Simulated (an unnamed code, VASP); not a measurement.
# Cross-check of AlRu between VASP and the unnamed code, part 2 of 2

One calculation is typed for both programs; each brings its own data sets. How far apart do they land? The cell is taken from a series of runs on this material, whose earlier steps may have relaxed, scaled, displaced or heated it; both programs get it as it stands.

VASP 6.6.1 and the unnamed code.

So far: Set-up; VASP: zone-centre phonons, PBEsol.

### Step 3. The unnamed code: zone-centre phonons, PBEsol

Level of this step: the unnamed code beside VASP: Kohn-Sham DFT, plane waves, PBEsol (unnamed code).

The unnamed code runs on its PAW soft_1 files.

The same cell, functional, mesh and smearing now go to the unnamed code, which takes its cutoff from its data sets.

input.yaml

```yaml
crystal:
  lattice:
    - [3.0156528955, 0.0496337461, 0.0]
    - [0.0496337461, 3.0156528955, 0.0]
    - [0.0, 0.0, 2.9415914599]
  atoms:
    - { symbol: Al, position: [0.0, 0.0, 0.0] }
    - { symbol: Ru, position: [0.5, 0.5, 0.5] }
kpoints:
  mp_grid: { grid: [16, 16, 16] }
hamiltonian:
  xc: pbesol
  pseudopotentials: { kind: paw, paw: { folder: soft_1 }, xc_functional: pbe }
scf:
  occupations: { method: methfessel_paxton, width: 0.2 }
output:
  eigenvalues: true
phonons:
  method: dfpt
```

The run is started by

```bash
$ dft run input.yaml --threads 4 --pin off --max-ram 10240MiB --backend cpu --events-out ev --progress --plain --runs-dir out
```

Numbers of over 12 decimals in the logs are rounded to 6 here.

The program printed:

```text
zone centre: on kpoints.mp_grid the ground state, and the responses unless they are solved on pairs of k-points, stand on 1170 of the mesh's 4096 k-points, reduced under 4 symmetry operations, with k and −k counted as one. Each operation leaves every solved displacement unchanged or reverses it
Engine: dft, x86_64-unknown-linux-gnu
Pseudopotentials: kind: paw
Pseudopotential: Al, paw, valence charge 3, recommended cutoff 420 eV (normal), soft_1/Al.paw
Pseudopotential: Ru, paw, valence charge 16, recommended cutoff 420 eV (normal), soft_1/Ru.paw
Functional definition: PBEsol
  exchange = pbesol_x
  correlation = pbesol_c
Crystal: 2 atoms, lattice volume = 26.744 Å³
Basis set: ecut = 420 eV, 501 PW (Γ), exchange–correlation on 48×48×40 points (8 copies of the dense FFT grid, shifted against one another)
Bands: 14, of which v1, the nominal top of the filled ones, is band 10 counted from 1 (9 counted from 0)
Symmetry: 8 space group operations
k-points: 1170 of 4096 (irreducible under 4 space group operations)
Non-local potential: Al, projectors of the file, l = 0: 2, l = 1: 2, l = 2: 1
Non-local potential: Ru, projectors of the file, l = 0: 3, l = 1: 2, l = 2: 2, l = 3: 1
PAW form: soft (Blöchl's): semilocal exchange-correlation on the pseudo side does not see the compensation charge
PAW frozen core: Al, regenerated for the run's functional, and the local potential with it (the file was generated under x = pbe(κ = 0.804, μ = 0.219515), c = pbe(β = 0.066725))
PAW frozen core: Ru, regenerated for the run's functional, and the local potential with it (the file was generated under x = pbe(κ = 0.804, μ = 0.219515), c = pbe(β = 0.066725))
PAW one-centre angular grid: Al, 110 points (default); XC on 64 Gauss nodes
PAW one-centre angular grid: Ru, 590 points (default); XC on 64 Gauss nodes
Initial density: superposition of atomic densities (chi_scale 0.1, normalization cell, long waves kept (reshape's long-wave potential 0.00 eV rms))
Initial wavefunctions: pseudopotential atomic-orbital guess
Functional: x = pbesol(κ = 0.804, μ = 0.123457), c = pbesol(β = 0.046)
SCF iter   1: F=—  HF=-6343.356407 eV  |F-HF|=—  |Δ(HF+E_count)|=         —  Δρ=1.16e-1  dr2=4.29e0  ethr=3.10e-3  ⟨swp⟩=4.8  Hψ=77552  notcnv=0
preconditioner: auto → none  [metal: Δε(μ)=0.000 eV  Ē_g=8.774 eV  σ=0.200 eV  W_gap=0.00  n_scr=6 (ndim 8)  ℏωp=23.8 eV  f_vac=0.000  D(μ)=1.45/eV (n_scr^D=18)  sad-step TF]
SCF iter   2: F=—  HF=-6342.695943 eV  |F-HF|=—  |Δ(HF+E_count)|=   6.60e-1  S|Δr|=    0.00e0  Δρ=6.90e-2  dr2=1.59e0  ethr=3.10e-3  ⟨swp⟩=3.0  Hψ=38384  notcnv=0  defer=76
SCF iter   3: F=—  HF=-6342.328746 eV  |F-HF|=—  |Δ(HF+E_count)|=   3.67e-1  S|Δr|=    0.00e0  Δρ=3.84e-3  dr2=3.85e-3  ethr=3.10e-3  ⟨swp⟩=2.2  Hψ=27756  notcnv=0  defer=76
SCF iter   4: F=—  HF=-6342.328164 eV  |F-HF|=—  |Δ(HF+E_count)|=   5.82e-4  S|Δr|=    0.00e0  Δρ=5.29e-4  dr2=1.89e-5  ethr=2.03e-5  ⟨swp⟩=1.6  Hψ=27538  notcnv=0  defer=76
SCF iter   5: F=—  HF=-6342.328175 eV  |F-HF|=—  |Δ(HF+E_count)|=   1.07e-5  S|Δr|=    0.00e0  Δρ=2.00e-4  dr2=6.55e-6  ethr=9.92e-8  ⟨swp⟩=2.0  Hψ=27437  notcnv=0  defer=76
SCF iter   6: F=—  HF=-6342.328173 eV  |F-HF|=—  |Δ(HF+E_count)|=   1.95e-6  S|Δr|=    0.00e0  Δρ=2.85e-5  dr2=9.79e-8  ethr=3.45e-8  ⟨swp⟩=2.7  Hψ=28166  notcnv=0  defer=76
SCF iter   7: F=—  HF=-6342.328172 eV  |F-HF|=—  |Δ(HF+E_count)|=   1.19e-6  S|Δr|=    0.00e0  Δρ=6.66e-6  dr2=9.28e-9  ethr=5.15e-10  ⟨swp⟩=2.0  Hψ=26129  notcnv=0  defer=76
SCF iter   8: F=—  HF=-6342.328172 eV  |F-HF|=—  |Δ(HF+E_count)|=   2.78e-9  S|Δr|=    0.00e0  Δρ=1.54e-6  dr2=4.47e-10  ethr=4.88e-11  ⟨swp⟩=2.6  Hψ=26660  notcnv=0  defer=76
SCF iter   9: F=-6342.328172 eV  HF=-6342.328172 eV  |F-HF|=2.73e-12  |Δ(HF+E_count)|=  1.63e-10  S|Δr|=    0.00e0  Δρ=1.56e-7  dr2=3.51e-12  ethr=1.00e-12  ⟨swp⟩=4.3  Hψ=76730  notcnv=0
SCF 1 converged in 9 iterations: F = -6342.328172 eV  dr2 = 3.51e-12
  greatest PAW one-centre occupation: 1.000 electrons in one spin orbital (limit 2), on the Ru atom at site 1 (counted from 0), in its partial waves of l = 0
DFPT response loops at Γ: preconditioner auto → Kerker (q_TF=auto, 2.577 Å⁻¹) (partly filled bands, converged f_vac=0.000); β = 1.00, the filter's whole step (`scf.mixing.beta` (0.50) is not read by the response loops under this deck's `scf.mixing.preconditioner`; to damp them name `kerker` or `kerker_dos`, under which they read `scf.mixing.beta`, and type it under 1.00, their step now; both keys bind the ground state too); Broyden in place of MSR1
SCF converged after 9 iterations
Stability not checked: this state was not tested for a lower state beside it, because cold or Methfessel-Paxton smearing, or corrected tetrahedra, fill the levels in a way that the test cannot read (fill_not_monotonic; see scf.lower_state_search)
Free energy (F): -6342.328172 eV
Harris-Foulkes:  -6342.328172 eV  (|F-HF|=2.73e-12)
Internal energy: -6342.326846 eV  (E = F + TS)
E sigma→0 (E₀):  -6342.327840 eV
Entropy (-TS):   -0.001326 eV (-0.663 meV/atom)
Fermi energy:    15.917589 eV
--- Per-component energies (eV) ---
  E_band       = -123.478988
  E_kinetic    = 487.962066
  E_local      = -1812.013134  (includes V_loc(G=0)·N_el)
  E_nonlocal   = 427.434043
  E_hartree    = 656.047476
  E_xc         = -208.177509
  E_vxc        = -246.038374  (∫ρ·V_xc dr)
  E_paw        = -3898.565103  (= ΣΔE_a)
  E_vpaw       = -292.919145  (= ΣTr[D̂ρ^β])
  E_aug_tail   = 0.000643  (compensation charges beyond the density's cutoff)
  E_ewald      = -1995.287764
  E_core_change = 0.272436  (= ΣΔE_core)
  E_smearing   = -0.001326  (= −TS)
  E_closure    = -0.000000  (closes the sum)
  Σ components = -6342.328172   (vs F -6342.328172, Δ=0.00e0)
--- Band table (eV; the first three rows and the last of 1170) ---
  k-point 0: bands = [... 6 lower, 12.3060, 15.9756, 16.0734, 16.2213, 21.7018, 21.7552, 22.4873, 26.8008]
  k-point 1: bands = [... 6 lower, 12.3374, 15.9623, 15.9863, 16.1167, 21.8699, 21.9089, 22.0603, 26.7497]
  k-point 2: bands = [... 6 lower, 12.4258, 15.6726, 15.8426, 16.0170, 21.1262, 22.3309, 22.3319, 26.2888]
  k-point 1169: bands = [... 6 lower, 11.3013, 17.4324, 17.6127, 18.4708, 19.6948, 20.1534, 20.2199, 24.2260]
--- Phonons (Γ-DFPT): 4 representative perturbations + reference, on 1170 of 4096 k-points (Σ response iterations 12) ---
  k mesh reduced under 4 symmetry operations, with k and −k counted as one. Each operation leaves every solved displacement unchanged or reverses it
  ASR residual: 6.646e-5 → 0.000e0 eV/Å²; symmetrization residual: 1.320e-6 eV/Å²
  ASR residual per site (eV/Å²): 1.58e-5 6.65e-5
  Γ frequencies (cm⁻¹): 0.00 0.00 0.00 290.23 309.55 336.35
  non-analytic LO–TO correction: not included (Born effective charges unavailable; polar crystals: no LO–TO splitting at Γ)
```

It took 30 s on 4 threads of Intel Xeon Platinum 8488C (Sapphire Rapids), shared host; peak memory 1.4 GiB.

In the SCF lines HF is the Harris–Foulkes energy and dr2 the Hartree energy of the density residual, in eV; the loop may stop once dr2 is under the threshold and the program's other checks hold. Hψ counts applications of the Hamiltonian.

### Step 4. Differences

Known differences besides the potentials themselves: the data sets hold 19 valence electrons in the unnamed code (on its PAW soft_1 files) and 17 in VASP; the cutoff is 420 eV in the unnamed code and 500 eV in VASP; the unnamed code makes its cores anew for this functional, VASP keeps those of its PBE data sets. Total energies have different zeros and are not compared.

Compared:

| quantity | unnamed code | VASP | difference |
| --- | --- | --- | --- |
| optical mode 1 (cm⁻¹) | 290.2 | 291.7 | -0.49 % |
| optical mode 2 (cm⁻¹) | 309.6 | 311.1 | -0.49 % |
| optical mode 3 (cm⁻¹) | 336.4 | 338.2 | -0.54 % |

Modes are paired by rising frequency, not by their patterns, so a pair may set unlike modes beside each other; they are those without the splitting of longitudinal modes.

### Step 5. Summary of results

```json
{
 "r.m.s. difference of the optical zone-centre modes, each program's sorted by frequency (zone-centre phonons, PBEsol)": "1.6 cm⁻¹",
 "difference in optical mode 3 (zone-centre phonons, PBEsol)": "-0.5 %"
}
```

What this shows: The r.m.s. difference of the optical zone-centre modes, each program's sorted by frequency is 1.6 cm⁻¹ (zone-centre phonons, PBEsol). The data sets hold unlike numbers of valence electrons (19 in the unnamed code and 17 in VASP), so part of the differences may come from the potentials. Among the rows given in per cent, the largest difference of the zone-centre phonons, PBEsol pair is in optical mode 3, -0.5 %. How closely two codes agree says nothing of how well the functional describes the real material.

[Lines on the potential files, build, host, timing and source positions are cut from VASP's logs without a mark.]

[Logs are printed without paths, hosts, clocks, repeated set-up lines and the standing remarks that a program may print on its own settings, such as how far it seeks lower states.]

[Hosts, paths, dates, database ids (printed as entryN), source tags and the programs' standing remarks are cut or masked in the printed files.]

[VASP runs that did not converge can be left out without a line of their own.]
